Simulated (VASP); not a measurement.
# YZn (Pm-3m) in VASP: notebook

Runs on YZn. Level: PBEsol. Tasks: single point, relaxation of cell and atoms.

All numbers are computed with VASP 6.6.1; they aren't measurements. Logs are shortened: lines on timing, memory, paths and dates and some standing lists are left out, and cuts for length are marked.

### 1 The cell of the first run

It takes space group Pm-3m (No. 221, cubic). Conventional cell: a = 3.522 Å, b = 3.522 Å, c = 3.522 Å, α = 90.00°, β = 90.00°, γ = 90.00°. Within 4.0 Å of Y (site symmetry m-3m) lie 8 Zn at 3.05 Å and 6 Y at 3.52 Å. Zn (site symmetry m-3m) has 8 Y at 3.05 Å and 6 Zn at 3.52 Å within 4.0 Å.

### 2 Single point, PBEsol

The input, INCAR:

```
SYSTEM = YZn
PREC = Accurate ; ENCUT = 520
EDIFF = 1E-6 ; ISMEAR = -1
SIGMA = 0.1 ; LREAL = .FALSE.
LASPH = .TRUE. ; NELM = 60
ALGO = Normal ; ISIF = 2
LWAVE = .FALSE. ; LCHARG = .TRUE.
GGA = PS ; LELF = .TRUE.
LVHAR = .TRUE. ; NBANDS = 18
```

The input, KPOINTS:

```
regular mesh
0
G
  10 10 10
  0 0 0
```

The input, POSCAR:

```
YZn
1.0
    3.5218384757      0.0000000000      0.0000000000
    0.0000000000      3.5218384757      0.0000000000
    0.0000000000      0.0000000000      3.5218384757
Y Zn
1 1
Direct
    0.0000000000      0.0000000000      0.0000000000
    0.5000000000      0.5000000000      0.5000000000
```

Potentials or basis: VASP PAW PBE potentials, release 64 (Y_sv, Zn).

Launch:

```bash
$ cat potpaw_PBE.64/Y_sv/POTCAR potpaw_PBE.64/Zn/POTCAR > POTCAR
$ mpirun -np 1 vasp_std > vasp.out
```

OUTCAR:

```text
SYSTEM = YZn
   PREC = Accurate
   ENCUT = 520
   EDIFF = 1E-6
   ISMEAR = -1
   LREAL = .FALSE.
   LASPH = .TRUE.
   NELM = 60
   ISIF = 2
   GGA = PS

 ion  position               nearest neighbor table
   1  0.000  0.000  0.000-   2 3.05   2 3.05   2 3.05   2 3.05   2 3.05   2 3.05   2 3.05   2 3.05

   2  0.500  0.500  0.500-   1 3.05   1 3.05   1 3.05   1 3.05   1 3.05   1 3.05   1 3.05   1 3.05

  LATTYP: Found a simple cubic cell.
 ALAT       =     3.5218384757

  Lattice vectors:

 A1 = (   3.5218384757,   0.0000000000,   0.0000000000)
 A2 = (   0.0000000000,   3.5218384757,   0.0000000000)
 A3 = (   0.0000000000,   0.0000000000,   3.5218384757)

Analysis of symmetry for initial positions (statically):
=====================================================================
 Subroutine PRICEL returns:
 Original cell was already a primitive cell.

 Routine SETGRP: Setting up the symmetry group for a
 simple cubic supercell.

 Subroutine GETGRP returns: Found 48 space group operations
 (whereof 48 operations were pure point group operations)
 out of a pool of 48 trial point group operations.

The static configuration has the point symmetry O_h .

Analysis of symmetry for dynamics (positions and initial velocities):
=====================================================================
 Subroutine PRICEL returns:
 Original cell was already a primitive cell.

 Routine SETGRP: Setting up the symmetry group for a
 simple cubic supercell.

 Subroutine GETGRP returns: Found 48 space group operations
 (whereof 48 operations were pure point group operations)
 out of a pool of 48 trial point group operations.

The dynamic configuration has the point symmetry O_h .

 Subroutine INISYM returns: Found 48 space group operations
 (whereof 48 operations are pure point group operations),
 and found     1 'primitive' translations

----------------------------------------------------------------------------------------

                                     Primitive cell

  volume of cell :      43.6826

  direct lattice vectors                    reciprocal lattice vectors
     3.521838476  0.000000000  0.000000000     0.283942608  0.000000000  0.000000000
     0.000000000  3.521838476  0.000000000     0.000000000  0.283942608  0.000000000
     0.000000000  0.000000000  3.521838476     0.000000000  0.000000000  0.283942608
[... 74 lines left out ...]
 SYSTEM =  YZn
   PREC   = accura    normal or accurate (medium, high low for compatibility)
   ISTART =      0    job   : 0-new  1-cont  2-samecut
   ICHARG =      2    charge: 1-file 2-atom 10-const
   ISPIN  =      1    spin polarized calculation?
   LNONCOLLINEAR =      F non collinear calculations
   LSORBIT =      F    spin-orbit coupling
   LASPH  =      T    aspherical Exc in radial PAW
   ENCUT  =  520.0 eV  38.22 Ry    6.18 a.u.   6.55  6.55  6.55*2*pi/ulx,y,z
   NELM   =     60;   NELMIN=  2; NELMDL= -5     # of ELM steps
   EDIFF  = 0.1E-05   stopping-criterion for ELM
   LREAL  =      F    real-space projection
   EDIFFG = 0.1E-04   stopping-criterion for IOM
   NSW    =      0    number of steps for IOM
   IBRION =     -1    ionic relax: 0-MD 1-quasi-New 2-CG
   NFREE  =      0    steps in history (QN), initial steepest desc. (CG)
   ISIF   =      2    stress and relaxation
   ISYM   =      2    0-nonsym 1-usesym 2-fastsym
   POTIM  = 0.5000    time-step for ionic-motion
   TEBEG  =    0.0;   TEEND  =   0.0 temperature during run
   PSTRESS=    0.0 pullay stress
   NELECT =      23.0000    total number of electrons
   NUPDOWN=      -1.0000    fix difference up-down
   EMIN   =  10.00;   EMAX   =-10.00  energy-range for DOS
   EFERMI =   0.00;   METHOD = LEGACY
   ISMEAR =    -1;   SIGMA  =   0.10  broadening in eV -4-tet -1-fermi 0-gaus
   EFERMI_NEDOS =   21; number of points for ismear=-14 and -15
   IALGO  =     38    algorithm
   IMIX   =      4    mixing-type and parameters
     AMIX     =   0.40;   BMIX     =  1.00
     AMIX_MAG =   1.60;   BMIX_MAG =  1.00
  volume/ion in A,a.u.               =      21.84       147.39
  Fermi-wavevector in a.u.,A,eV,Ry     =   1.321949  2.498121 23.776847  1.747549
  Thomas-Fermi vector in A             =   2.451666
   LORBIT       =      0    0 simple, 1 ext, 2 COOP (PROOUT), +10 PAW based schemes
   GGA     = PS    functional components
   LHFCALC =     F    Hartree Fock is set to
   AEXX    =    0.0000 exact exchange contribution
   IVDW    =     0    specifies the selected vdW correction
   LEPSILON=     F    determine dielectric tensor
   LRPA    =     F    only Hartree local field effects (RPA)
 non-spin polarized calculation
  energy-cutoff  :      520.00
  volume of cell :       43.68
 maximum number of plane-waves:      1208
 NGX is ok and might be reduce to    28
   NGX = 13   NGY = 13   NGZ = 13

 number of electron      23.0000026 magnetization

 Free energy of the ion-electron system (eV)
  ---------------------------------------------------
  ext. energy  EPLUGINS =         0.00000000
  ---------------------------------------------------
  free energy    TOTEN  =        -9.16272155 eV

  energy without entropy =       -9.09335408  energy(sigma->0) =       -9.12803782

 E-fermi :   3.2674     XC(G=0): -10.6760

 val. band max:        3.2662083916   @ k =   0.5000   0.4000   0.0000
 cond. band min:       3.2783789313   @ k =   0.2000   0.2000   0.2000
 fundamental gap:      0.0121705397
 Fermi energy:         3.2673935848

 k-point     1 :       0.0000    0.0000    0.0000
  band No.  band energies     occupation
      1     -39.2266      2.00000
      2     -19.0931      2.00000
      3     -19.0931      2.00000
      4     -19.0931      2.00000
      5      -3.9199      2.00000
      6      -3.8690      2.00000
[... 481 lines left out ...]
      5      -3.7949      2.00000
      6      -3.7231      2.00000
[... 10 lines left out ...]
     17      10.6834      0.00000
     18      11.4030      0.00000

 [... further k-points ...]
[... 5 lines left out ...]
  --------------------------------------------------------------------------------------
  -------------------------------------------------------------------------------------
  Total       -0.0124339     -0.0124339     -0.0124339      0.0000000      0.0000000      0.0000000
  in kB       -0.4560473     -0.4560473     -0.4560473      0.0000000      0.0000000      0.0000000
  external PRESSURE =      -0.4560473 kB  Pullay stress =       0.0000000 kB

 VOLUME and BASIS-vectors are now :
 -----------------------------------------------------------------------------
  energy-cutoff  :      520.00
  volume of cell :       43.68
      direct lattice vectors                 reciprocal lattice vectors
     3.521838476  0.000000000  0.000000000     0.283942608  0.000000000  0.000000000
     0.000000000  3.521838476  0.000000000     0.000000000  0.283942608  0.000000000
     0.000000000  0.000000000  3.521838476     0.000000000  0.000000000  0.283942608

 POSITION                                       TOTAL-FORCE (eV/Angst)
 -----------------------------------------------------------------------------------
      0.00000      0.00000      0.00000         0.000000      0.000000      0.000000
      1.76092      1.76092      1.76092         0.000000      0.000000      0.000000
 -----------------------------------------------------------------------------------
    total drift:                                0.000000      0.000000      0.000000

  FREE ENERGIE OF THE ION-ELECTRON SYSTEM (eV)
  ---------------------------------------------------
  free  energy   TOTEN  =        -9.1627215538 eV

  energy  without entropy=       -9.0933540778  energy(sigma->0) =       -9.12803782
```

OSZICAR:

```text
N       E                     dE             d eps       ncg     rms          rms(c)
DAV:   1     0.113848139906E+03    0.11385E+03   -0.11643E+04  2016   0.151E+03
DAV:   2    -0.400405307978E+01   -0.11785E+03   -0.11483E+03  2160   0.313E+02
DAV:   3    -0.951694793022E+01   -0.55129E+01   -0.54620E+01  2592   0.641E+01
DAV:   4    -0.965940281593E+01   -0.14245E+00   -0.14183E+00  2784   0.774E+00
DAV:   5    -0.966203698458E+01   -0.26342E-02   -0.26299E-02  2490   0.775E-01    0.302E+01
DAV:   6    -0.923105025623E+01    0.43099E+00   -0.12096E+00  2492   0.152E+01    0.181E+01
DAV:   7    -0.918678475577E+01    0.44266E-01   -0.63555E-01  2830   0.674E+00    0.396E+00
DAV:   8    -0.916670675085E+01    0.20078E-01   -0.10653E-01  2480   0.418E+00    0.833E-01
DAV:   9    -0.916280531244E+01    0.39014E-02   -0.29032E-02  2206   0.127E+00    0.184E-01
DAV:  10    -0.916274028950E+01    0.65023E-04   -0.21893E-03  2266   0.304E-01    0.772E-02
DAV:  11    -0.916272111410E+01    0.19175E-04   -0.15303E-04  2820   0.109E-01    0.163E-02
DAV:  12    -0.916272218967E+01   -0.10756E-05   -0.42731E-06  2200   0.161E-02    0.192E-02
DAV:  13    -0.916272155377E+01    0.63590E-06   -0.19634E-06  1932   0.101E-02
   1 F= -.91627216E+01 E0= -.91280378E+01  d E =-.693675E-01
```

Run time: 29 s. Hardware: 1 thread of Oxide Virtual Turin-like, shared host; peak memory 0.17 GiB.

What came out:

* Free energy: -9.1627 eV
* Pressure: 0.0 GPa

Levels at points of the mesh, in eV from the Fermi level:
| k point | band 10 | band 11 | band 12 | band 13 | band 14 | band 15 |
| --- | --- | --- | --- | --- | --- | --- |
| (0.00, 0.00, 0.00) | -6.92 | -0.06 | -0.06 | 4.46 | 4.46 | 4.46 |
| (0.50, 0.00, 0.00) | -4.08 | -3.46 | 0.39 | 1.45 | 1.45 | 4.59 |
| (0.50, 0.50, 0.00) | -4.03 | -0.13 | -0.13 | 0.20 | 2.91 | 2.91 |
| (0.50, 0.50, 0.50) | -1.98 | -1.98 | -1.98 | -0.40 | 5.45 | 5.45 |

Caveat: the PAW data sets were made with another functional, which shifts forces and pressure a little.

### 3 Single point, PBEsol

The input, INCAR:

```
PREC = Accurate
ENCUT = 520
EDIFF = 1E-6
ISMEAR = -1
SIGMA = 0.1
LREAL = False
LASPH = True
NELM = 80
ALGO = Normal
ISIF = 2
LWAVE = False
LCHARG = False
GGA = PS
NBANDS = 18
```

The input, KPOINTS:

```
regular mesh
0
Gamma
  10 10 10
```

The input, POSCAR:

```
YZn
1.0
    3.5218384756      0.0000000000      0.0000000000
    0.0000000000      3.5218384756      0.0000000000
    0.0000000000      0.0000000000      3.5218384756
Y Zn
1 1
Direct
    0.0000000000      0.0000000000      0.0000000000
    0.5000000000      0.5000000000      0.5000000000
```

Potentials or basis: VASP PAW PBE potentials, release 64 (Y_sv, Zn).

Launch:

```bash
$ cat potpaw_PBE.64/Y_sv/POTCAR potpaw_PBE.64/Zn/POTCAR > POTCAR
$ mpirun -np 1 vasp_std > vasp.out
```

Run time: 28 s. Hardware: 1 thread of Oxide Virtual Turin-like, shared host; peak memory 0.17 GiB.

It converged, with:

```
Free energy : -9.1627 eV
Pressure    : 0.0 GPa
```

Levels at points of the mesh, in eV from the Fermi level:
| k point | band 10 | band 11 | band 12 | band 13 | band 14 | band 15 |
| --- | --- | --- | --- | --- | --- | --- |
| (0.00, 0.00, 0.00) | -6.92 | -0.06 | -0.06 | 4.46 | 4.46 | 4.46 |
| (0.50, 0.00, 0.00) | -4.08 | -3.46 | 0.39 | 1.45 | 1.45 | 4.59 |
| (0.50, 0.50, 0.00) | -4.03 | -0.13 | -0.13 | 0.20 | 2.91 | 2.91 |
| (0.50, 0.50, 0.50) | -1.98 | -1.98 | -1.98 | -0.40 | 5.45 | 5.45 |

Caveat: the PAW data sets were made with another functional, which shifts forces and pressure a little.

### 4 Single point, PBEsol

The input, INCAR:

```
SYSTEM = YZn
PREC = Accurate
ENCUT = 520
EDIFF = 1E-7
ISMEAR = -1
SIGMA = 0.1
LREAL = .False.
LASPH = .True.
NELM = 60
ALGO = Normal
ISIF = 2
LWAVE = .False.
LCHARG = .True.
GGA = PS
LELF = .True.
LVHAR = .True.
NBANDS = 18
```

The input, KPOINTS:

```
regular mesh
0
Gamma
  10 10 10
  0 0 0
```

POSCAR is that of step 3.

Potentials or basis: VASP PAW PBE potentials, release 64 (Y_sv, Zn).

Launch:

```bash
$ cat potpaw_PBE.64/Y_sv/POTCAR potpaw_PBE.64/Zn/POTCAR > POTCAR
$ mpirun -np 1 vasp_std > vasp.out
```

OUTCAR:

```text
SYSTEM = YZn
   PREC = Accurate
   ENCUT = 520
   EDIFF = 1E-7
   ISMEAR = -1
   LREAL = .False.
   LASPH = .True.
   NELM = 60
   ISIF = 2
   GGA = PS

 ion  position               nearest neighbor table
   1  0.000  0.000  0.000-   2 3.05   2 3.05   2 3.05   2 3.05   2 3.05   2 3.05   2 3.05   2 3.05

   2  0.500  0.500  0.500-   1 3.05   1 3.05   1 3.05   1 3.05   1 3.05   1 3.05   1 3.05   1 3.05

  LATTYP: Found a simple cubic cell.
 ALAT       =     3.5218384756

  Lattice vectors:

 A1 = (   3.5218384756,   0.0000000000,   0.0000000000)
 A2 = (   0.0000000000,   3.5218384756,   0.0000000000)
 A3 = (   0.0000000000,   0.0000000000,   3.5218384756)

Analysis of symmetry for initial positions (statically):
=====================================================================
 Subroutine PRICEL returns:
 Original cell was already a primitive cell.

 Routine SETGRP: Setting up the symmetry group for a
 simple cubic supercell.

 Subroutine GETGRP returns: Found 48 space group operations
 (whereof 48 operations were pure point group operations)
 out of a pool of 48 trial point group operations.
[... 156 lines left out ...]
  ---------------------------------------------------
  ext. energy  EPLUGINS =         0.00000000
  ---------------------------------------------------
  free energy    TOTEN  =        -9.16272175 eV

  energy without entropy =       -9.09335611  energy(sigma->0) =       -9.12803893

 E-fermi :   3.2674     XC(G=0): -10.6760

 val. band max:        3.2661848673   @ k =   0.5000   0.4000   0.0000
 cond. band min:       3.2783816617   @ k =   0.2000   0.2000   0.2000
 fundamental gap:      0.0121967944
 Fermi energy:         3.2673949483

 k-point     1 :       0.0000    0.0000    0.0000
  band No.  band energies     occupation
      1     -39.2262      2.00000
      2     -19.0928      2.00000
      3     -19.0928      2.00000
      4     -19.0928      2.00000
      5      -3.9200      2.00000
      6      -3.8691      2.00000
[... 481 lines left out ...]
      5      -3.7950      2.00000
      6      -3.7232      2.00000
[... 10 lines left out ...]
     17      10.6834      0.00000
     18      11.4031      0.00000

 [... further k-points ...]
[... 5 lines left out ...]
  --------------------------------------------------------------------------------------
  -------------------------------------------------------------------------------------
  Total       -0.0148370     -0.0148370     -0.0148370     -0.0000000     -0.0000000     -0.0000000
  in kB       -0.5441887     -0.5441887     -0.5441887     -0.0000000     -0.0000000     -0.0000000
  external PRESSURE =      -0.5441887 kB  Pullay stress =       0.0000000 kB

 VOLUME and BASIS-vectors are now :
 -----------------------------------------------------------------------------
  energy-cutoff  :      520.00
  volume of cell :       43.68
      direct lattice vectors                 reciprocal lattice vectors
     3.521838476  0.000000000  0.000000000     0.283942608  0.000000000  0.000000000
     0.000000000  3.521838476  0.000000000     0.000000000  0.283942608  0.000000000
     0.000000000  0.000000000  3.521838476     0.000000000  0.000000000  0.283942608

 POSITION                                       TOTAL-FORCE (eV/Angst)
 -----------------------------------------------------------------------------------
      0.00000      0.00000      0.00000         0.000000      0.000000      0.000000
      1.76092      1.76092      1.76092         0.000000      0.000000      0.000000
 -----------------------------------------------------------------------------------
    total drift:                                0.000000      0.000000      0.000000

  FREE ENERGIE OF THE ION-ELECTRON SYSTEM (eV)
  ---------------------------------------------------
  free  energy   TOTEN  =        -9.1627217479 eV

  energy  without entropy=       -9.0933561069  energy(sigma->0) =       -9.12803893
```

stdout:

```text
POSCAR found type information on POSCAR Y Zn
 POSCAR found :  2 types and       2 ions
 scaLAPACK will be used
 -----------------------------------------------------------------------------
|                                                                             |
|                                                                             |
|     You enforced a specific xc type in the INCAR file but a different       |
|     I HOPE YOU KNOW WHAT YOU ARE DOING!                                     |
|                                                                             |
 -----------------------------------------------------------------------------

 LDA part: xc-table for (Slater+PW92), standard interpolation
 POSCAR, INCAR and KPOINTS ok, starting setup
 FFT: planning ... GRIDC
 FFT: planning ... GRID_SOFT
 FFT: planning ... GRID
 WAVECAR not read
 entering main loop
```

Run time: 33 s. Hardware: 1 thread of Oxide Virtual Turin-like, shared host; peak memory 0.17 GiB.

What came out:

* Free energy: -9.1627 eV
* Pressure: -0.1 GPa

Levels at points of the mesh, in eV from the Fermi level:
| k point | band 8 | band 9 | band 10 | band 11 | band 12 | band 13 | band 14 | band 15 | band 16 | band 17 |
| --- | --- | --- | --- | --- | --- | --- | --- | --- | --- | --- |
| (0.00, 0.00, 0.00) | -6.92 | -6.92 | -6.92 | -0.06 | -0.06 | 4.46 | 4.46 | 4.46 | 4.86 | 4.86 |
| (0.50, 0.00, 0.00) | -6.94 | -6.90 | -4.08 | -3.46 | 0.39 | 1.45 | 1.45 | 4.59 | 5.88 | 7.90 |
| (0.50, 0.50, 0.00) | -7.02 | -6.77 | -4.03 | -0.13 | -0.13 | 0.20 | 2.91 | 2.91 | 5.86 | 6.66 |
| (0.50, 0.50, 0.50) | -6.77 | -6.77 | -1.98 | -1.98 | -1.98 | -0.40 | 5.45 | 5.45 | 5.45 | 6.01 |

Caveat: the PAW data sets were made with another functional, which shifts forces and pressure a little.

(Part 1 of 2 ends here.)
